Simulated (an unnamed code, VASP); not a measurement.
## Cross-check of InTe between VASP and the unnamed code

One calculation is typed for both programs; each brings its own data sets. How far apart do they land? The cell is taken from a series of runs on this material, whose earlier steps may have relaxed, scaled, displaced or heated it; both programs get it as it stands.

Calculated with the unnamed code; plane waves, with VASP 6.6.1 beside it; PBEsol.

### Step 1. Set-up

Symmetry: Fm-3m, No. 225, cubic system. Conventional cell: a = 6.166 Å, b = 6.166 Å, c = 6.166 Å, α = 90.00°, β = 90.00°, γ = 90.00°. Nearest to In lie 6 Te at 3.08 Å. Te has 6 In at 3.08 Å nearest. Farther neighbours and most contacts between anions are not listed.

### Step 2. The unnamed code: zone-centre phonons, PBEsol

The unnamed code runs on its default PAW (the set named soft_2) files.

Second derivatives magnify differences that forces hide, and they need a tight electronic threshold.

Contents of input.yaml:

```yaml
crystal:
  lattice:
    - [0.0, 3.0830705597, 3.0830705597]
    - [3.0830705597, 0.0, 3.0830705597]
    - [3.0830705597, 3.0830705597, 0.0]
  atoms:
    - { symbol: In, position: [0.0, 0.0, 0.0] }
    - { symbol: Te, position: [0.5, 0.5, 0.5] }
kpoints:
  mp_grid: { grid: [16, 16, 16] }
hamiltonian:
  xc: pbesol
scf:
  occupations: { method: fermi_dirac, width: 0.1 }
output:
  eigenvalues: true
phonons:
  method: dfpt
  qpoints:
    - [0, 0, 0]
    - [0.0625, 0.0, 0.0625]
    - [0.1875, 0.0, 0.1875]
    - [0.3125, 0.0, 0.3125]
    - [0.4375, 0.0, 0.4375]
```

On the command line:

```sh
$ dft run input.yaml --threads 4 --pin off --max-ram 8192MiB --backend cpu --events-out ev --progress --plain --runs-dir out
```

Numbers of over 12 decimals in the logs are rounded to 6 here.

The log of the run:

```text
Engine: dft, aarch64-unknown-linux-gnu
Pseudopotentials: kind: paw
Pseudopotential: In, paw, valence charge 13, recommended cutoff 420 eV (normal), In.paw
Pseudopotential: Te, paw, valence charge 16, recommended cutoff 420 eV (normal), Te.paw
Functional definition: PBEsol
  exchange = pbesol_x
  correlation = pbesol_c
Crystal: 2 atoms, lattice volume = 58.611 Å³
Basis set: ecut = 420 eV, 1139 PW (Γ), exchange–correlation on 60×60×60 points (8 copies of the dense FFT grid, shifted against one another)
Bands: 19, of which v1, the nominal top of the filled ones, is band 15 counted from 1 (14 counted from 0)
Symmetry: 48 space group operations
k-points: 145 of 4096
Non-local potential: In, projectors of the file, l = 0: 2, l = 1: 2, l = 2: 2, l = 3: 2
Non-local potential: Te, projectors of the file, l = 0: 2, l = 1: 2, l = 2: 2, l = 3: 2
PAW form: soft (Blöchl's): semilocal exchange-correlation on the pseudo side does not see the compensation charge
PAW frozen core: In, regenerated for the run's functional, and the local potential with it (the file was generated under x = pbe(κ = 0.804, μ = 0.219515), c = pbe(β = 0.066725))
PAW frozen core: Te, regenerated for the run's functional, and the local potential with it (the file was generated under x = pbe(κ = 0.804, μ = 0.219515), c = pbe(β = 0.066725))
PAW one-centre angular grid: In, 590 points (default); XC on 64 Gauss nodes
PAW one-centre angular grid: Te, 590 points (default); XC on 64 Gauss nodes
Initial density: superposition of atomic densities (neutral atoms: chi_scale 0, normalization atom), corrected by the library's trained network
Initial wavefunctions: pseudopotential atomic-orbital guess
Functional: x = pbesol(κ = 0.804, μ = 0.123457), c = pbesol(β = 0.046)
SCF iter   1: F=—  HF=-12427.513207 eV  |F-HF|=—  |Δ(HF+E_count)|=         —  Δρ=2.89e-3  dr2=6.17e-3  ethr=1.77e-3  ⟨swp⟩=5.9  Hψ=14003  notcnv=0
preconditioner: auto → Kerker (q_TF=auto, 2.426 Å⁻¹)  [metal: Δε(μ)=0.003 eV  Ē_g=14.248 eV  σ=0.100 eV  W_gap=0.01  n_scr=14 (ndim 8)  ℏωp=21.1 eV  f_vac=0.009  D(μ)=0.96/eV (n_scr^D=0)]
SCF iter   2: F=—  HF=-12427.509685 eV  |F-HF|=—  |Δ(HF+E_count)|=   3.52e-3  Δρ=1.80e-3  dr2=2.82e-3  ethr=2.13e-5  ⟨swp⟩=2.5  Hψ=5196  notcnv=0
SCF iter   3: F=—  HF=-12427.509195 eV  |F-HF|=—  |Δ(HF+E_count)|=   4.91e-4  Δρ=7.81e-4  dr2=2.31e-4  ethr=9.71e-6  ⟨swp⟩=2.0  Hψ=4870  notcnv=0
SCF iter   4: F=—  HF=-12427.509007 eV  |F-HF|=—  |Δ(HF+E_count)|=   1.88e-4  Δρ=2.37e-4  dr2=5.97e-5  ethr=7.95e-7  ⟨swp⟩=2.0  Hψ=4873  notcnv=0
SCF iter   5: F=—  HF=-12427.509016 eV  |F-HF|=—  |Δ(HF+E_count)|=   9.36e-6  Δρ=1.38e-4  dr2=1.63e-5  ethr=2.06e-7  ⟨swp⟩=1.3  Hψ=2816  notcnv=0
SCF iter   6: F=—  HF=-12427.509016 eV  |F-HF|=—  |Δ(HF+E_count)|=   3.08e-7  Δρ=2.43e-5  dr2=5.94e-7  ethr=5.63e-8  ⟨swp⟩=2.9  Hψ=4959  notcnv=0
SCF iter   7: F=—  HF=-12427.509017 eV  |F-HF|=—  |Δ(HF+E_count)|=   1.04e-6  Δρ=3.86e-6  dr2=1.43e-8  ethr=2.05e-9  ⟨swp⟩=2.0  Hψ=3407  notcnv=0
SCF iter   8: F=—  HF=-12427.509017 eV  |F-HF|=—  |Δ(HF+E_count)|=   4.44e-9  Δρ=7.24e-7  dr2=1.83e-10  ethr=4.92e-11  ⟨swp⟩=2.5  Hψ=4034  notcnv=0
SCF iter   9: F=—  HF=-12427.509017 eV  |F-HF|=—  |Δ(HF+E_count)|=  2.18e-11  Δρ=2.70e-7  dr2=3.15e-11  ethr=1.00e-12  ⟨swp⟩=2.6  Hψ=4816  notcnv=0
SCF iter  10: F=-12427.509017 eV  HF=-12427.509017 eV  |F-HF|=0.00e0  |Δ(HF+E_count)|=  2.55e-11  Δρ=4.54e-8  dr2=1.06e-12  ethr=1.00e-12  ⟨swp⟩=6.1  Hψ=11964  notcnv=0
SCF 1 converged in 10 iterations: F = -12427.509017 eV  dr2 = 1.06e-12
  greatest PAW one-centre occupation: 0.998 electrons in one spin orbital (limit 2), on the Te atom at site 1 (counted from 0), in its partial waves of l = 2
NSCF: frozen V_eff on 145 k-points
NSCF: frozen V_eff on 349 k-points
DFPT response loops at q = (0, 0, 0) (fractional): preconditioner auto → Kerker (q_TF=auto, 2.426 Å⁻¹) (partly filled bands, converged f_vac=0.004); β = 1.00, the filter's whole step (`scf.mixing.beta` (0.50) is not read by the response loops under this deck's `scf.mixing.preconditioner`; to damp them name `kerker` or `kerker_dos`, under which they read `scf.mixing.beta`, and type it under 1.00, their step now; both keys bind the ground state too); Broyden in place of MSR1
NSCF: frozen V_eff on 2320 k-points
DFPT response loops at q = (0.0625, 0, 0.0625) (fractional): mixed as the last ones told, above
NSCF: frozen V_eff on 2320 k-points
DFPT response loops at q = (0.1875, 0, 0.1875) (fractional): mixed as the last ones told, above
NSCF: frozen V_eff on 2320 k-points
DFPT response loops at q = (0.3125, 0, 0.3125) (fractional): mixed as the last ones told, above
NSCF: frozen V_eff on 2320 k-points
DFPT response loops at q = (0.4375, 0, 0.4375) (fractional): mixed as the last ones told, above
SCF converged after 10 iterations
Free energy (F): -12427.509017 eV
Harris-Foulkes:  -12427.509017 eV  (|F-HF|=0.00e0)
Internal energy: -12427.477962 eV  (E = F + TS)
E sigma→0 (E₀):  -12427.493490 eV
Entropy (-TS):   -0.031056 eV (-15.528 meV/atom)
Fermi energy:    9.698118 eV
--- Per-component energies (eV) ---
  E_band       = -281.190508
  E_kinetic    = 423.129712
  E_local      = -2325.278831  (includes V_loc(G=0)·N_el)
  E_nonlocal   = 60.332063
  E_hartree    = 1222.932000
  E_xc         = -337.437502
  E_vxc        = -204.686323  (∫ρ·V_xc dr)
  E_paw        = -8667.221018  (= ΣΔE_a)
  E_vpaw       = -680.551074  (= ΣTr[D̂ρ^β])
  E_aug_tail   = -0.000125  (compensation charges beyond the density's cutoff)
  E_ewald      = -2804.544980
  E_core_change = 0.610718  (= ΣΔE_core)
  E_smearing   = -0.031056  (= −TS)
  E_closure    = 0.000000  (closes the sum)
  Σ components = -12427.509017   (vs F -12427.509017, Δ=0.00e0)
--- Band table (eV; the first three rows and the last of 145) ---
  k-point 0: bands = [... 11 lower, 7.4197, 8.0841, 8.0841, 8.0841, 14.9844, 14.9844, 14.9844, 15.2430]
  k-point 1: bands = [... 11 lower, 6.8541, 8.0889, 8.0889, 8.6048, 14.5551, 14.6720, 14.6720, 15.3357]
  k-point 2: bands = [... 11 lower, 6.0416, 8.1041, 8.1041, 9.2763, 13.9352, 14.0849, 14.0849, 15.3125]
  k-point 144: bands = [... 11 lower, 4.1976, 5.2612, 5.2612, 10.0297, 12.2520, 14.9614, 14.9614, 17.8004]
--- Phonons (Γ-DFPT): 2 representative perturbations + reference (Σ response iterations 6) ---
  ASR residual: 2.089e-5 → 0.000e0 eV/Å²; symmetrization residual: 3.419e-6 eV/Å²
  ASR residual per site (eV/Å²): 2.09e-5 9.43e-6
  Γ frequencies (cm⁻¹): 0.00 0.00 0.00 87.98 87.98 87.98
  non-analytic LO–TO correction: not included (Born effective charges unavailable; polar crystals: no LO–TO splitting at Γ)
--- Phonons (arbitrary-q DFPT): 5 explicit q-points ---
  q = [0, 0, 0] (of the zone-centre solve; hermiticity 3.98e-6, symmetrization 6.78e-12): -0.00 0.00 0.00 87.98 87.98 87.98
  q = [0.0625, 0, 0.0625] (4 solved perturbations in 3616 linear systems a pass and spin channel, the states on 1160 of 4096 k-point pairs; hermiticity 3.11e-6, symmetrization 1.11e-10): 8.54 8.54 21.54 87.83 87.83 87.95
  q = [0.1875, 0, 0.1875] (4 solved perturbations in 3616 linear systems a pass and spin channel, the states on 1160 of 4096 k-point pairs; hermiticity 1.95e-5, symmetrization 2.50e-11): 24.50 24.50 72.09 90.49 90.49 104.15
  q = [0.3125, 0, 0.3125] (4 solved perturbations in 3616 linear systems a pass and spin channel, the states on 1160 of 4096 k-point pairs; hermiticity 1.96e-5, symmetrization 1.25e-10): 32.19 32.19 84.75 97.00 97.00 106.12
  q = [0.4375, 0, 0.4375] (4 solved perturbations in 3616 linear systems a pass and spin channel, the states on 1160 of 4096 k-point pairs; hermiticity 2.66e-5, symmetrization 1.65e-11): 32.39 32.39 52.92 100.68 100.68 114.40
  sum rule: each row above includes the acoustic sum rule's correction from the zone centre's row sums; it moved no ω² by more than (0.22 cm⁻¹)²
```

Wall time 6.6 min (4 threads of Arm Neoverse V1, shared host); peak memory 3.2 GiB.

### Step 3. VASP: zone-centre phonons, PBEsol

The same cell, functional, mesh and smearing now go to VASP, with its own data sets.

Lines of VASP's logs that name or quote its potential files are left out.

Contents of INCAR:

```
SYSTEM = InTe
PREC = Accurate
ENCUT = 500
EDIFF = 1E-08
NELM = 120
ISMEAR = -1
SIGMA = 0.1
LREAL = .FALSE.
ALGO = Normal
GGA = PS
NBANDS = 15
LORBIT = 11
LWAVE = .FALSE.
LCHARG = .FALSE.
ISIF = 2
IBRION = 8
LASPH = .TRUE.
GGA_COMPAT = .FALSE.
KPAR = 2
```

Contents of POSCAR:

```
InTe
1.0
    0.0000000000      3.0830705597      3.0830705597
    3.0830705597      0.0000000000      3.0830705597
    3.0830705597      3.0830705597      0.0000000000
In Te
1 1
Direct
    0.0000000000      0.0000000000      0.0000000000
    0.5000000000      0.5000000000      0.5000000000
```

Contents of KPOINTS:

```
Automatic mesh
0
Gamma
16 16 16
0 0 0
```

PAW data sets: In_d and Te (PBE family, release 64).

On the command line:

```sh
$ mpirun -np 2 vasp_std
```

The log of the run:

```text
[banner, memory and clock lines left out]
running    2 mpi-ranks, on    1 nodes
 distrk:  each k-point on    1 cores,    2 groups
 distr:  one band on    1 cores,    1 groups

 POSCAR found type information on POSCAR InTe
 POSCAR found :  2 types and       2 ions
|                                                                             |
|               ----> ADVICE to this user running VASP <----                  |
|                                                                             |
|     You enforced a specific xc type in the INCAR file but a different       |
|     [... a line on the potential file left out ...]
|     I HOPE YOU KNOW WHAT YOU ARE DOING!                                     |
|                                                                             |

 LDA part: xc-table for (Slater+PW92), standard interpolation
 POSCAR, INCAR and KPOINTS ok, starting setup
 FFT: planning ... GRIDC
 FFT: planning ... GRID_SOFT
 FFT: planning ... GRID
 WAVECAR not read
 entering main loop
       N       E                     dE             d eps       ncg     rms          rms(c)
DAV:   1     0.117219446082E+03    0.11722E+03   -0.82171E+03  4378   0.126E+03
DAV:   2     0.826279672555E+00   -0.11639E+03   -0.11291E+03  4665   0.306E+02
DAV:   3    -0.695418752507E+01   -0.77805E+01   -0.76973E+01  5820   0.790E+01
DAV:   4    -0.716305349313E+01   -0.20887E+00   -0.20878E+00  5381   0.139E+01
DAV:   5    -0.717141531994E+01   -0.83618E-02   -0.83617E-02  6505   0.237E+00    0.533E+00
DAV:   6    -0.710398597452E+01    0.67429E-01   -0.13143E-01  6029   0.649E+00    0.316E+00
DAV:   7    -0.709916850255E+01    0.48175E-02   -0.42122E-02  6343   0.261E+00    0.758E-01
DAV:   8    -0.709851345160E+01    0.65505E-03   -0.58453E-03  5989   0.116E+00    0.140E-01
DAV:   9    -0.709855374830E+01   -0.40297E-04   -0.34047E-04  6034   0.234E-01    0.627E-02
DAV:  10    -0.709855910673E+01   -0.53584E-05   -0.19099E-05  6485   0.426E-02    0.409E-02
DAV:  11    -0.709855925967E+01   -0.15294E-06   -0.44553E-06  5498   0.268E-02    0.140E-02
DAV:  12    -0.709855955078E+01   -0.29111E-06   -0.49467E-07  5506   0.113E-02    0.214E-03
DAV:  13    -0.709855938668E+01    0.16411E-06   -0.67581E-08  5338   0.209E-03    0.171E-03
DAV:  14    -0.709855943696E+01   -0.50286E-07   -0.47727E-09  3722   0.423E-04    0.818E-04
DAV:  15    -0.709855945040E+01   -0.13434E-07   -0.10564E-09  3050   0.293E-04    0.369E-04
DAV:  16    -0.709855947114E+01   -0.20748E-07   -0.20378E-10  2861   0.154E-04    0.516E-05
DAV:  17    -0.709855947182E+01   -0.68007E-09   -0.66482E-11  2812   0.112E-04
   1 F= -.70985595E+01 E0= -.70830524E+01  d E =-.310142E-01
 Linear response reoptimize wavefunctions to high precision
DAV:   1    -0.709855947057E+01    0.12506E-08   -0.30616E-11  3001   0.694E-05
DAV:   2    -0.709855947056E+01    0.18417E-10   -0.14632E-11  2777   0.403E-05
 Linear response DOF=           2
 Linear response progress:
  Degree of freedom:   1/  2
       N       E                     dE             d eps       ncg     rms          rms(c)
RMM:   1    -0.234507397666E+00   -0.23451E+00   -0.14353E-01 14266   0.462E+00
RMM:   2    -0.236693689848E+00   -0.21863E-02   -0.86114E-03 17214   0.875E-01    0.836E-02
RMM:   3    -0.236563712620E+00    0.12998E-03   -0.95394E-04 18976   0.253E-01    0.449E-02
RMM:   4    -0.236321648852E+00    0.24206E-03   -0.79009E-05 19067   0.781E-02    0.175E-02
RMM:   5    -0.236248760919E+00    0.72888E-04   -0.92697E-06 19469   0.284E-02    0.456E-03
RMM:   6    -0.236249966065E+00   -0.12051E-05   -0.61998E-06 20324   0.109E-02    0.202E-03
RMM:   7    -0.236264604767E+00   -0.14639E-04    0.11069E-06 19765   0.360E-03    0.579E-04
RMM:   8    -0.236256263446E+00    0.83413E-05   -0.14061E-06 19410   0.155E-03    0.301E-04
RMM:   9    -0.236256120537E+00    0.14291E-06    0.18928E-07 20934   0.618E-04    0.346E-04
RMM:  10    -0.236256390511E+00   -0.26997E-06    0.13618E-07 19696   0.310E-04    0.246E-04
RMM:  11    -0.236256615266E+00   -0.22475E-06    0.76571E-08 20653   0.162E-04    0.255E-04
RMM:  12    -0.236256585366E+00    0.29899E-07    0.77590E-08 21283   0.886E-05    0.254E-04
RMM:  13    -0.236256561710E+00    0.23656E-07    0.33053E-08 20627   0.539E-05    0.244E-04
 first order change of Fermi-energy  -0.15538E-03
 force on displaced ion       1 direction 1 :  -1.760   0.000   0.000
 Linear response progress:
  Degree of freedom:   2/  2
       N       E                     dE             d eps       ncg     rms          rms(c)
RMM:   1    -0.474353799628E-01   -0.47435E-01    0.59878E-02 21573   0.102E+00
RMM:   2    -0.461330361898E-01    0.13023E-02   -0.81438E-04 18259   0.358E-01    0.645E-02
RMM:   3    -0.465422346694E-01   -0.40920E-03   -0.81774E-04 19424   0.148E-01    0.463E-02
RMM:   4    -0.466498061510E-01   -0.10757E-03   -0.71418E-05 19371   0.517E-02    0.303E-02
RMM:   5    -0.467348026349E-01   -0.84996E-04   -0.10722E-05 18992   0.218E-02    0.446E-03
RMM:   6    -0.467316371096E-01    0.31655E-05   -0.85311E-07 20174   0.582E-03    0.262E-03
RMM:   7    -0.467288607621E-01    0.27763E-05   -0.15751E-07 19450   0.197E-03    0.925E-04
RMM:   8    -0.467282309082E-01    0.62985E-06   -0.28851E-08 20069   0.695E-04    0.156E-04
RMM:   9    -0.467283700377E-01   -0.13913E-06    0.95144E-08 20739   0.267E-04    0.858E-05
RMM:  10    -0.467283333768E-01    0.36661E-07    0.10495E-07 20461   0.992E-05    0.329E-05
RMM:  11    -0.467284760812E-01   -0.14270E-06   -0.98855E-08 19967   0.452E-05    0.182E-05
RMM:  12    -0.467284770524E-01   -0.97119E-09   -0.55211E-09 20178   0.209E-05    0.153E-05
 first order change of Fermi-energy   0.49112E-03
 force on displaced ion       2 direction 1 :  -1.742   0.000   0.000
 Linear response finished
```

(Part 1 of 2 ends here.)

[Lines on the potential files, build, host, timing and source positions are cut from VASP's logs without a mark.]

[Logs are printed without paths, hosts, clocks, repeated set-up lines and the standing remarks that a program may print on its own settings, such as how far it seeks lower states.]

[Hosts, paths, dates, database ids (printed as entryN), source tags and the programs' standing remarks are cut or masked in the printed files.]

[VASP runs that did not converge can be left out without a line of their own.]
